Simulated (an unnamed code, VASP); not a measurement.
**TePb in two plane-wave programs**

Aim: how closely do two programs agree when they are given the same cell, functional and k mesh? The cell is taken from a series of runs on this material, whose earlier steps may have relaxed, scaled, displaced or heated it; both programs get it as it stands.

Method: plane waves, with VASP 6.6.1 beside it; PBEsol, in the unnamed code.

## Step 1: Set-up

It takes space group Fm-3m (No. 225, cubic). Conventional cell: a = 7.480 Å, b = 7.480 Å, c = 7.480 Å, α = 90.00°, β = 90.00°, γ = 90.00°. Nearest to Te lie 6 Pb at 3.74 Å. Pb has 6 Te at 3.74 Å nearest. Farther neighbours and most contacts between anions are not listed.

As a file:

```xyz
2
Lattice="0.0000 3.7399 3.7399 3.7399 0.0000 3.7399 3.7399 3.7399 0.0000" Properties=species:S:1:pos:R:3 pbc="T T T"
Te    3.7399    3.7399    3.7399
Pb    0.0000    0.0000    0.0000
```

## Step 2: VASP: elastic constants, PBEsol, pair 1

Elastic constants are differences of stresses under small strains, so they test the stress and the mesh.

Lines of VASP's logs that name or quote its potential files are left out.

INCAR

```
SYSTEM = TePb
PREC = Accurate
ENCUT = 500
EDIFF = 1E-08
NELM = 120
ISMEAR = 0
SIGMA = 0.02
LREAL = .FALSE.
ALGO = Normal
GGA = PS
NBANDS = 16
LORBIT = 11
LWAVE = .FALSE.
LCHARG = .FALSE.
ISIF = 3
IBRION = 6
NFREE = 2
POTIM = 0.015
NSW = 1
LASPH = .TRUE.
GGA_COMPAT = .FALSE.
EFERMI = MIDGAP
```

POSCAR

```
TePb
1.0
    0.0000000000      3.7398961824      3.7398961824
    3.7398961824      0.0000000000      3.7398961824
    3.7398961824      3.7398961824      0.0000000000
Te Pb
1 1
Direct
    0.5000000000      0.5000000000      0.5000000000
    0.0000000000      0.0000000000      0.0000000000
```

KPOINTS

```
Automatic mesh
0
Gamma
1 1 1
0 0 0
```

The projector-augmented-wave data sets are Te and Pb_d (PBE family, release 64).

On the command line:

```bash
> mpirun -np 2 vasp_std
```

Numbers of over 12 decimals in the logs are rounded to 6 here.

Output:

```text
[banner, memory and clock lines left out]
running    2 mpi-ranks, on    1 nodes
 distrk:  each k-point on    2 cores,    1 groups
 distr:  one band on    1 cores,    2 groups

 POSCAR found type information on POSCAR TePb
 POSCAR found :  2 types and       2 ions
|                                                                             |
|               ----> ADVICE to this user running VASP <----                  |
|                                                                             |
|     You enforced a specific xc type in the INCAR file but a different       |
|     [... a line on the potential file left out ...]
|     I HOPE YOU KNOW WHAT YOU ARE DOING!                                     |
|                                                                             |

 LDA part: xc-table for (Slater+PW92), standard interpolation
 POSCAR, INCAR and KPOINTS ok, starting setup
 FFT: planning ... GRIDC
 FFT: planning ... GRID_SOFT
 FFT: planning ... GRID
 WAVECAR not read
 entering main loop
       N       E                     dE             d eps       ncg     rms          rms(c)
DAV:   1     0.149799654211E+03    0.14980E+03   -0.82309E+03    32   0.105E+03
DAV:   2     0.479999856794E+01   -0.14500E+03   -0.14210E+03    32   0.257E+02
DAV:   3    -0.496207997351E+01   -0.97621E+01   -0.97323E+01    48   0.790E+01
DAV:   4    -0.518284157192E+01   -0.22076E+00   -0.22075E+00    32   0.178E+01
DAV:   5    -0.519377344197E+01   -0.10932E-01   -0.10932E-01    48   0.301E+00    0.396E+00
DAV:   6    -0.422794733312E+01    0.96583E+00   -0.42070E+00    40   0.721E+00    0.149E+00
DAV:   7    -0.428969732635E+01   -0.61750E-01   -0.83942E-02    32   0.213E+00    0.115E+00
DAV:   8    -0.436106905005E+01   -0.71372E-01   -0.40427E-02    32   0.199E+00    0.329E-01
DAV:   9    -0.436104732934E+01    0.21721E-04   -0.29572E-03    32   0.459E-01    0.227E-01
DAV:  10    -0.436149751201E+01   -0.45018E-03   -0.87214E-04    32   0.326E-01    0.419E-02
DAV:  11    -0.436147615002E+01    0.21362E-04   -0.21402E-04    32   0.668E-02    0.239E-02
DAV:  12    -0.436148090944E+01   -0.47594E-05   -0.34287E-05    32   0.396E-02    0.113E-02
DAV:  13    -0.436148133001E+01   -0.42057E-06   -0.20480E-06    48   0.104E-02    0.639E-03
DAV:  14    -0.436148160322E+01   -0.27321E-06   -0.54646E-07    48   0.346E-03    0.229E-03
DAV:  15    -0.436148150103E+01    0.10219E-06   -0.33844E-07    48   0.241E-03    0.421E-04
DAV:  16    -0.436148150276E+01   -0.17330E-08   -0.12524E-08    40   0.686E-04
   1 F= -.43614815E+01 E0= -.43614815E+01  d E =0.000000E+00
[... from here on, the cycles between the ionic steps are left out ...]
   2 F= -.43595378E+01 E0= -.43595378E+01  d E =0.000000E+00
   9 F= -.43609905E+01 E0= -.43609905E+01  d E =0.000000E+00
  10 F= -.43609900E+01 E0= -.43609900E+01  d E =0.000000E+00
  11 F= -.43609905E+01 E0= -.43609905E+01  d E =0.000000E+00
  12 F= -.43609900E+01 E0= -.43609900E+01  d E =0.000000E+00
  13 F= -.43609905E+01 E0= -.43609905E+01  d E =0.000000E+00
  14 F= -.43613824E+01 E0= -.43613824E+01  d E =0.000000E+00
  15 F= -.43613824E+01 E0= -.43613824E+01  d E =0.000000E+00
  16 F= -.43613818E+01 E0= -.43613818E+01  d E =0.000000E+00
 Finite differences progress:
  Degree of freedom:   8/  8
  Displacement:        1/  2
  Total:              15/ 16
 bond charge predicted
       N       E                     dE             d eps       ncg     rms          rms(c)
DAV:   1    -0.434270539762E+01    0.18676E-01   -0.64273E+00    40   0.138E+01    0.230E-01
DAV:   2    -0.436154441630E+01   -0.18839E-01   -0.19559E-01    40   0.375E+00    0.123E-01
DAV:   3    -0.436142633724E+01    0.11808E-03   -0.15053E-03    32   0.330E-01    0.824E-02
DAV:   4    -0.436138720694E+01    0.39130E-04   -0.18724E-04    40   0.148E-01    0.561E-02
DAV:   5    -0.436137577232E+01    0.11435E-04   -0.14328E-04    40   0.160E-01    0.147E-02
DAV:   6    -0.436138375488E+01   -0.79826E-05   -0.23697E-05    40   0.586E-02    0.960E-03
DAV:   7    -0.436138227747E+01    0.14774E-05   -0.21212E-06    48   0.191E-02    0.604E-03
DAV:   8    -0.436138179900E+01    0.47847E-06   -0.12575E-06    32   0.142E-02    0.107E-03
DAV:   9    -0.436138176877E+01    0.30233E-07   -0.54248E-08    56   0.267E-03    0.379E-04
DAV:  10    -0.436138177311E+01   -0.43424E-08   -0.19915E-09    40   0.299E-04
  17 F= -.43613818E+01 E0= -.43613818E+01  d E =0.000000E+00
 Finite differences progress:
  Degree of freedom:   8/  8
  Displacement:        2/  2
  Total:              16/ 16
```

From OUTCAR (step 2):

```text
ion  position               nearest neighbor table
   1  0.500  0.500  0.500-   2 3.74   2 3.74   2 3.74   2 3.74   2 3.74   2 3.74
   2  0.000  0.000  0.000-   1 3.74   1 3.74   1 3.74   1 3.74   1 3.74   1 3.74

  LATTYP: Found a face centered cubic cell.
 ALAT       =     7.4797923648

 Subroutine GETGRP returns: Found 48 space group operations
 (whereof 48 operations were pure point group operations)

The static configuration has the point symmetry O_h .

 Found      1 irreducible k-points:

   k-points           NKPTS =      1   k-points in BZ     NKDIM =      1   number of bands    NBANDS=     16

   dimension x,y,z NGX =    40 NGY =   40 NGZ =   40
   dimension x,y,z NGXF=    80 NGYF=   80 NGZF=   80

   ENCUT  =  500.0 eV  36.75 Ry    6.06 a.u.   9.64  9.64  9.64*2*pi/ulx,y,z

   NELECT =      20.0000    total number of electrons

 k-points in reciprocal lattice and weights: Automatic mesh
   0.00000000  0.00000000  0.00000000       1.000

 average (electrostatic) potential at core
       1 -90.3507       2 -95.4492

 E-fermi :   3.0225

 k-point     1 :       0.0000    0.0000    0.0000
  band No.  band energies     occupation
    ...
      6      -7.8399      2.00000
      7      -5.0778      2.00000
      8       1.3867      2.00000
      9       1.3872      2.00000
     10       1.3872      2.00000
     11       4.6578      0.00000
     12       4.6578      0.00000
     13       4.6584      0.00000
     14       7.6281      0.00000
     15       7.9531      0.00000
    ...

  Total        0.0183800      0.0164958      0.0164958      0.0000000      0.0000000      0.0000000
  in kB        0.2814799      0.2526246      0.2526246      0.0000000      0.0000000      0.0000000
  external PRESSURE =       0.2622430 kB  Pullay stress =       0.0000000 kB

  energy-cutoff  :      500.00
  volume of cell :      104.62
      direct lattice vectors                 reciprocal lattice vectors
     0.000000000  3.739896182  3.739896182    -0.133693551  0.133693551  0.133693551
     3.739896182  0.000000000  3.739896182     0.133693551 -0.133693551  0.133693551
     3.739896182  3.739896182  0.000000000     0.133693551  0.133693551 -0.133693551

 POSITION                                       TOTAL-FORCE (eV/Angst)
 -----------------------------------------------------------------------------------
      3.73990      3.73990      3.73990        -0.013304      0.000000      0.000000
     -0.01500      0.00000      0.00000         0.013304      0.000000      0.000000
 -----------------------------------------------------------------------------------
    total drift:                                0.000100     -0.000000     -0.000000

  FREE ENERGIE OF THE ION-ELECTRON SYSTEM (eV)
  ---------------------------------------------------
  free  energy   TOTEN  =        -4.3613817731 eV

  energy  without entropy=       -4.3613817731  energy(sigma->0) =       -4.36138177

  SYMMETRIZED ELASTIC MODULI (kBar)
 Direction    XX          YY          ZZ          XY          YZ          ZX
 --------------------------------------------------------------------------------
 XX         335.3808    114.4081    114.4081      0.0000     -0.0000      0.0000
 YY         114.4081    335.3808    114.4081      0.0000      0.0000     -0.0000
 ZZ         114.4081    114.4081    335.3808     -0.0000      0.0000      0.0000
 XY           0.0000      0.0000     -0.0000     67.7339      0.0000      0.0000
 YZ          -0.0000      0.0000      0.0000      0.0000     67.7339      0.0000
 ZX           0.0000     -0.0000      0.0000      0.0000      0.0000     67.7339
 --------------------------------------------------------------------------------

 Eigenvectors and eigenvalues of the dynamical matrix
 ----------------------------------------------------

   1 f  =    1.654832 THz    10.397615 2PiTHz   55.199249 cm-1     6.843832 meV
             X         Y         Z           dx          dy          dz
      3.739896  3.739896  3.739896     0.785824   -0.000000    0.000000
      0.000000  0.000000  0.000000    -0.618450    0.000000    0.000000

   2 f  =    1.654832 THz    10.397615 2PiTHz   55.199249 cm-1     6.843832 meV
             X         Y         Z           dx          dy          dz
      3.739896  3.739896  3.739896     0.000000    0.000000   -0.785824
      0.000000  0.000000  0.000000     0.000000   -0.000000    0.618450

   3 f  =    1.654832 THz    10.397615 2PiTHz   55.199249 cm-1     6.843832 meV
             X         Y         Z           dx          dy          dz
      3.739896  3.739896  3.739896     0.000000    0.785824    0.000000
      0.000000  0.000000  0.000000    -0.000000   -0.618450    0.000000

   4 f/i=    0.002312 THz     0.014526 2PiTHz    0.077117 cm-1     0.009561 meV
             X         Y         Z           dx          dy          dz
      3.739896  3.739896  3.739896    -0.100714   -0.486048    0.368910
      0.000000  0.000000  0.000000    -0.127971   -0.617589    0.468750

   5 f/i=    0.002312 THz     0.014526 2PiTHz    0.077117 cm-1     0.009561 meV
             X         Y         Z           dx          dy          dz
      3.739896  3.739896  3.739896    -0.581504   -0.036852   -0.207307
      0.000000  0.000000  0.000000    -0.738879   -0.046825   -0.263411

   6 f/i=    0.002312 THz     0.014526 2PiTHz    0.077117 cm-1     0.009561 meV
             X         Y         Z           dx          dy          dz
      3.739896  3.739896  3.739896    -0.184907    0.380631    0.451010
      0.000000  0.000000  0.000000    -0.234950    0.483643    0.573069

 ELASTIC MODULI CONTR FROM IONIC RELAXATION (kBar)
 Direction    XX          YY          ZZ          XY          YZ          ZX
 --------------------------------------------------------------------------------
 XX           0.0000      0.0000      0.0000      0.0000      0.0000      0.0000
 YY           0.0000      0.0000      0.0000      0.0000      0.0000      0.0000
 ZZ           0.0000      0.0000      0.0000      0.0000      0.0000      0.0000
 XY           0.0000      0.0000      0.0000      0.0000      0.0000      0.0000
 YZ           0.0000      0.0000      0.0000      0.0000      0.0000      0.0000
 ZX           0.0000      0.0000      0.0000      0.0000      0.0000      0.0000
 --------------------------------------------------------------------------------

 TOTAL ELASTIC MODULI (kBar)
 Direction    XX          YY          ZZ          XY          YZ          ZX
 --------------------------------------------------------------------------------
 XX         335.3808    114.4081    114.4081      0.0000     -0.0000      0.0000
 YY         114.4081    335.3808    114.4081      0.0000      0.0000     -0.0000
 ZZ         114.4081    114.4081    335.3808     -0.0000      0.0000      0.0000
 XY           0.0000      0.0000     -0.0000     67.7339      0.0000      0.0000
 YZ          -0.0000      0.0000      0.0000      0.0000     67.7339      0.0000
 ZX           0.0000     -0.0000      0.0000      0.0000      0.0000     67.7339
 --------------------------------------------------------------------------------

 total charge
# of ion       s       p       d       tot
------------------------------------------
    1        1.381   2.017   0.000   3.398
    2        1.410   0.563   9.793  11.766
--------------------------------------------------
tot          2.792   2.580   9.793  15.164
```

Levels, forces or a CONTCAR printed for this step are those of its last displaced cell, not of the structure at rest.

(Continued in part 2 of 3.)

[Lines on the potential files, build, host, timing and source positions are cut from VASP's logs without a mark.]

[Logs are printed without paths, hosts, clocks, repeated set-up lines and the standing remarks that a program may print on its own settings, such as how far it seeks lower states.]

[Hosts, paths, dates, database ids (printed as entryN), source tags and the programs' standing remarks are cut or masked in the printed files.]

[VASP runs that did not converge can be left out without a line of their own.]
